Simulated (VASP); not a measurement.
**Ta3Sb: cell size against the level of theory**

Aim: relax Ta3Sb at several levels and hold each cell against experiment. The levels: LDA, PBEsol, r2SCAN, r2SCAN + rVV10, AM05, vdW-DF-cx and PBEsol + D3(BJ). The start is a cell from a database of measured crystal structures.

Calculated with VASP 6.6.1; LDA; plane waves and PAW (Ta_pv, Sb), in the first sound run; inputs show where later runs differ.

Report form: the programs' logs are mostly left out.

## Step 1: The starting structure

Before any relaxation, the start is as follows. The structure is cubic, space group Pm-3n (No. 223). The conventional cell has a = 5.265 Å, b = 5.265 Å, c = 5.265 Å, α = 90.00°, β = 90.00°, γ = 90.00°. Nearest to Ta lie 2 Ta at 2.63 Å and 4 Sb at 2.94 Å. Nearest to Sb lie 12 Ta at 2.94 Å. Farther neighbours are not listed.

Structure file:

```xyz
8
Lattice="5.2650 0.0000 0.0000 0.0000 5.2650 0.0000 0.0000 0.0000 5.2650" Properties=species:S:1:pos:R:3 pbc="T T T"
Ta    1.3162    0.0000    2.6325
Ta    2.6325    3.9487    0.0000
Ta    3.9487    0.0000    2.6325
Ta    2.6325    1.3162    0.0000
Ta    0.0000    2.6325    3.9487
Ta    0.0000    2.6325    1.3162
Sb    0.0000    0.0000    0.0000
Sb    2.6325    2.6325    2.6325
```

## Step 2: Relaxation with LDA

Properties are meant for the cell that this level of theory prefers, so cell and atoms are relaxed first (ISIF = 3) until forces and stress are small; EDIFFG sets the threshold. LDA, the lowest rung, knows the local density alone.

The input, INCAR:

```
SYSTEM = Ta3Sb
PREC = Accurate
ENCUT = 520
EDIFF = 1E-06
NELM = 100
ISMEAR = -1
SIGMA = 0.05
LREAL = .FALSE.
ALGO = Normal
GGA = CA
NBANDS = 47
LASPH = .TRUE.
LORBIT = 11
LWAVE = .FALSE.
LCHARG = .FALSE.
KPAR = 8
IBRION = 2
NSW = 60
ISIF = 3
EDIFFG = -0.01
```

The input, POSCAR:

```
Ta3Sb
1.0
    5.2650000000      0.0000000000      0.0000000000
    0.0000000000      5.2650000000      0.0000000000
    0.0000000000      0.0000000000      5.2650000000
Ta Sb
6 2
Direct
    0.2500000000      0.0000000000      0.5000000000
    0.5000000000      0.7500000000      0.0000000000
    0.7500000000      0.0000000000      0.5000000000
    0.5000000000      0.2500000000      0.0000000000
    0.0000000000      0.5000000000      0.7500000000
    0.0000000000      0.5000000000      0.2500000000
    0.0000000000      0.0000000000      0.0000000000
    0.5000000000      0.5000000000      0.5000000000
```

The input, KPOINTS:

```
Automatic mesh
0
Gamma
4 4 4
0 0 0
```

Potentials, in the order of the species: Ta_pv and Sb (PBE family, release 64).

Launch:

```console
mpirun -np 8 vasp_std
```

Wall time 59 s (8 MPI ranks of Intel Xeon Platinum 8488C (Sapphire Rapids), shared host); peak memory 2.1 GiB.

The k-mesh is coarse for a metal. The PAW data sets were made with PBE, though LDA sets exist; this is a small mismatch. The run keeps the 48 symmetry operations of its start, so it cannot find a distortion of lower symmetry.

Step by step:

```
step  energy less that of the first step (eV)  largest force (eV/Å)  pressure (GPa)  volume (Å³)
   1                                   0.0000                0.0000           -6.02       145.95
   2                                   0.4062                0.0000           17.34       131.93
   3                                  -0.0844                0.0000           -0.17       141.69
   4                                  -0.0845                0.0000           -0.01       141.58
```

```
conventional cell, symmetrised  before  after  change
                         a (Å)   5.265  5.212  -1.0 %
                         b (Å)   5.265  5.212  -1.0 %
                         c (Å)   5.265  5.212  -1.0 %
              volume (Å³/atom)   18.24  17.70  -3.0 %
```

Final coordinates:

```xyz
8
Lattice="5.2120 0.0000 0.0000 0.0000 5.2120 0.0000 0.0000 0.0000 5.2120" Properties=species:S:1:pos:R:3 pbc="T T T"
Ta    1.3030    0.0000    2.6060
Ta    2.6060    3.9090    0.0000
Ta    3.9090    0.0000    2.6060
Ta    2.6060    1.3030    0.0000
Ta    0.0000    2.6060    3.9090
Ta    0.0000    2.6060    1.3030
Sb    0.0000    0.0000    0.0000
Sb    2.6060    2.6060    2.6060
```

This step gave:

| Property | Result |
| --- | --- |
| electrons | 76 |
| bands | 47 |
| irreducible k points | 10 |
| symmetry operations | 48 |
| free energy (TOTEN) | -87.9183 eV |
| energy at zero smearing | -87.9093 eV |
| Fermi energy | 7.857 eV |
| pressure | -0.008750 GPa |
| metallic | yes |
| SCF cycles over all ionic steps | 37 |

It ends with forces that vanish by symmetry and a pressure of -0.01 GPa. The volume lies -3.0 % from that of the database's start, which holds the thermal and zero-point expansion of its experiment. The conventional cell has a = 5.212 Å.

## Step 3: Relaxation with PBEsol

This step: PBEsol; plane waves and PAW (Ta_pv, Sb) (VASP 6.6.1).

PBEsol restores the gradient expansion of exchange and is tuned for the cells of solids.

Changes to INCAR since step 2:

```diff
@@ -9,3 +9,3 @@
 ALGO = Normal
-GGA = CA
+GGA = PS
 NBANDS = 47
```

POSCAR is that of step 2.

KPOINTS is that of step 2.

Launch:

```console
mpirun -np 8 vasp_std
```

It took 63 s on 8 MPI ranks; peak memory 2.4 GiB; 7.2 min of CPU time.

The PAW data sets were made with PBE, which is usual practice but a small mismatch for other functionals.

The steps of the relaxation:

```
step  energy less that of the first step (eV)  largest force (eV/Å)  pressure (GPa)  volume (Å³)
   1                                   0.0000                0.0000           -2.65       145.95
   2                                   0.0706                0.0000            6.62       139.66
   3                                  -0.0164                0.0000           -0.05       144.01
```

```
conventional cell, symmetrised  before  after  change
                         a (Å)   5.265  5.242  -0.4 %
                         b (Å)   5.265  5.242  -0.4 %
                         c (Å)   5.265  5.242  -0.4 %
              volume (Å³/atom)   18.24  18.00  -1.3 %
```

Final coordinates:

```
Ta Sb
1.0
     5.24164    0.00000    0.00000
     0.00000    5.24164    0.00000
     0.00000    0.00000    5.24164
Ta Sb
6 2
Direct
  0.25000 0.00000 0.50000
  0.50000 0.75000 0.00000
  0.75000 0.00000 0.50000
  0.50000 0.25000 0.00000
  0.00000 0.50000 0.75000
  0.00000 0.50000 0.25000
  0.00000 0.00000 0.00000
  0.50000 0.50000 0.50000
```

Numbers from this step:

- free energy (TOTEN): -85.6425 eV
- energy at zero smearing: -85.6343 eV
- Fermi energy: 7.842 eV
- pressure: -0.04761 GPa
- SCF cycles over all ionic steps: 30

It ends at 18.00 Å³/atom, -1.3 % from the start, with -0.05 GPa left. The conventional cell has a = 5.242 Å.

## Step 4: Relaxation with r2SCAN

This step: r2SCAN; plane waves and PAW (Ta_pv, Sb) (VASP 6.6.1).

r2SCAN adds the kinetic-energy density, costs more than a GGA and is run with LASPH.

Changes to INCAR since step 3:

```diff
@@ -9,5 +9,5 @@
 ALGO = Normal
-GGA = PS
+METAGGA = R2SCAN
+LASPH = .TRUE.
 NBANDS = 47
-LASPH = .TRUE.
 LORBIT = 11
```

POSCAR is that of step 3.

KPOINTS is that of step 3.

Launch:

```console
mpirun -np 8 vasp_std
```

The job ended after 2.8 min (8 MPI ranks; peak memory 2.5 GiB).

The steps of the relaxation:

```
step  energy less that of the first step (eV)  largest force (eV/Å)  pressure (GPa)  volume (Å³)
   1                                   0.0000                0.0000            1.06       145.95
   2                                   0.0110                0.0000           -2.36       148.50
   3                                  -0.0025                0.0000            0.01       146.71
```

```
conventional cell, symmetrised  before  after  change
                         a (Å)   5.265  5.274  +0.2 %
                         b (Å)   5.265  5.274  +0.2 %
                         c (Å)   5.265  5.274  +0.2 %
              volume (Å³/atom)   18.24  18.34  +0.5 %
```

Final coordinates:

```
Ta Sb
1.0
     5.27411    0.00000    0.00000
     0.00000    5.27411    0.00000
     0.00000    0.00000    5.27411
Ta Sb
6 2
Direct
  0.25000 0.00000 0.50000
  0.50000 0.75000 0.00000
  0.75000 0.00000 0.50000
  0.50000 0.25000 0.00000
  0.00000 0.50000 0.75000
  0.00000 0.50000 0.25000
  0.00000 0.00000 0.00000
  0.50000 0.50000 0.50000
```

It ends at 18.34 Å³/atom, +0.5 % from the start, with 0.01 GPa left. The conventional cell has a = 5.274 Å.

## Step 5: Relaxation with r2SCAN + rVV10

This step: r2SCAN with rVV10; plane waves and PAW (Ta_pv, Sb) (VASP 6.6.1).

LUSE_VDW switches on a nonlocal correlation term for dispersion.

Changes to INCAR since step 4:

```diff
@@ -10,2 +10,6 @@
 METAGGA = R2SCAN
+LUSE_VDW = .TRUE.
+IVDW_NL = 2
+BPARAM = 11.95
+CPARAM = 0.0093
 LASPH = .TRUE.
```

POSCAR is that of step 4.

KPOINTS is that of step 4.

Launch:

```console
mpirun -np 8 vasp_std
```

Wall time 1.9 min (8 MPI ranks); peak memory 4.2 GiB.

Little changed from the start: no atom moved by 0.005 Å and no cell edge by 0.1 %.

It ends at 18.24 Å³/atom, under 0.05 % from the start, with -0.02 GPa left. The conventional cell has a = 5.265 Å. Against plain r2SCAN, the dispersion term moves a by -0.2 %.

## Step 6: Relaxation with AM05

This step: AM05; plane waves and PAW (Ta_pv, Sb) (VASP 6.6.1).

AM05 is built from the electron gas and the surface model, and does well on lattice constants.

Changes to INCAR since step 5:

```diff
@@ -9,9 +9,5 @@
 ALGO = Normal
-METAGGA = R2SCAN
-LUSE_VDW = .TRUE.
-IVDW_NL = 2
-BPARAM = 11.95
-CPARAM = 0.0093
+GGA = AM
+NBANDS = 47
 LASPH = .TRUE.
-NBANDS = 47
 LORBIT = 11
```

POSCAR is that of step 5.

KPOINTS is that of step 5.

Launch:

```console
mpirun -np 8 vasp_std
```

Wall time 71 s (8 MPI ranks); peak memory 2.4 GiB.

It ends at 17.91 Å³/atom, -1.8 % from the start, with -0.06 GPa left. The conventional cell has a = 5.233 Å.

## Step 7: Relaxation with vdW-DF-cx

This step: vdW-DF-cx; plane waves and PAW (Ta_pv, Sb) (VASP 6.6.1).

vdW-DF-cx takes its exchange from the same plasmon model as its correlation.

Changes to INCAR since step 6:

```diff
@@ -9,5 +9,7 @@
 ALGO = Normal
-GGA = AM
+GGA = CX
+AGGAC = 0
+LUSE_VDW = .TRUE.
+LASPH = .TRUE.
 NBANDS = 47
-LASPH = .TRUE.
 LORBIT = 11
```

POSCAR is that of step 6.

KPOINTS is that of step 6.

Launch:

```console
mpirun -np 8 vasp_std
```

Elapsed: 4.4 min, on 8 MPI ranks; peak memory 5.1 GiB.

It ends at 18.12 Å³/atom, -0.7 % from the start, with -0.01 GPa left. The conventional cell has a = 5.253 Å.

## Step 8: Relaxation with PBEsol + D3(BJ)

This step: PBEsol with D3(BJ); plane waves and PAW (Ta_pv, Sb) (VASP 6.6.1).

A dispersion term adds the long-range attraction that semilocal functionals lack. D3 with Becke-Johnson damping keeps a finite attraction at short range.

Changes to INCAR since step 7:

```diff
@@ -9,7 +9,6 @@
 ALGO = Normal
-GGA = CX
-AGGAC = 0
-LUSE_VDW = .TRUE.
+GGA = PS
+IVDW = 12
+NBANDS = 47
 LASPH = .TRUE.
-NBANDS = 47
 LORBIT = 11
```

POSCAR is that of step 7.

KPOINTS is that of step 7.

Launch:

```console
mpirun -np 8 vasp_std
```

It took 48 s on 8 MPI ranks; peak memory 2.5 GiB; 5.7 min of CPU time.

It ends at 17.42 Å³/atom, -4.5 % from the start, with -0.05 GPa left. The conventional cell has a = 5.185 Å. Against plain PBEsol, the dispersion term moves a by -1.1 %.

## Step 9: The cells as a table

This step: relaxed cells at several levels; plane waves and PAW (VASP 6.6.1).

Derived from the runs above.

Lengths are those of the conventional cell; cost is the wall time of each run, as given at its step, times its ranks, without the set-up around it. Results by level, by row:

```
          level  volume (Å³/atom)  change from the start (%)  a (Å)  cost (core minutes)
            LDA              17.7                         -3  5.212                 7.88
         PBEsol                18                       -1.3  5.242                  8.4
         r2SCAN             18.34                        0.5  5.274                 22.1
 r2SCAN + rVV10             18.24                          0  5.265                 15.5
           AM05             17.91                       -1.8  5.233                 9.47
      vdW-DF-cx             18.12                       -0.7  5.253                 35.3
PBEsol + D3(BJ)             17.42                       -4.5  5.185                  6.4
```

## Step 10: Results

```yaml
volume_lda: 17.70 Å³/atom
volume_pbesol: 18.00 Å³/atom
volume_r2scan: 18.34 Å³/atom
volume_r2scan_rvv10: 18.24 Å³/atom
volume_am05: 17.91 Å³/atom
volume_vdw_df_cx: 18.12 Å³/atom
volume_pbesol_d3_bj: 17.42 Å³/atom
```

For Ta3Sb the levels give volumes between 17.42 Å³/atom (PBEsol + D3(BJ)) and 18.34 Å³/atom (r2SCAN), a spread of 5.2 %, while the cost of the finished runs spans a factor of 5.5. Against the volume of the start, a cell from experiment, r2SCAN + rVV10 comes nearest (under 0.05 %) and PBEsol + D3(BJ) lies farthest (-4.5 %); thermal expansion is in that cell alone. Within 2 % of it: PBEsol, r2SCAN, r2SCAN + rVV10, AM05 and vdW-DF-cx. The costs hold the number of ionic steps as well as the price of the functional. Adding rVV10 to r2SCAN changes the volume by -0.5 % (a by -0.2 %). Adding D3(BJ) to PBEsol changes the volume by -3.2 % (a by -1.1 %). Within 0.02 Å all end in space group Pm-3n; the runs can't lower the symmetry of the start. The k-sampling is coarse for a metal, so the Fermi level, pressures and the shape of the cell carry errors. Spin-orbit coupling is left out. Each is a single relaxation on the plane waves of the start cell, so larger changes of volume carry a basis-set error that was not tested here. Zero-point and thermal expansion are not included.

[Lines on the potential files, build, host, timing and source positions are cut from VASP's logs without a mark.]

[Logs are printed without paths, hosts, clocks, repeated set-up lines and the standing remarks that a program may print on its own settings, such as how far it seeks lower states.]

[Hosts, paths, dates, database ids (printed as entryN), source tags and the programs' standing remarks are cut or masked in the printed files.]

[A measured line is paired with the nearest computed mode of its activity, which favours agreement.]

[In band tables of VASP the shares of atoms and orbitals are scaled to a sum of 1 inside the atoms' spheres.]
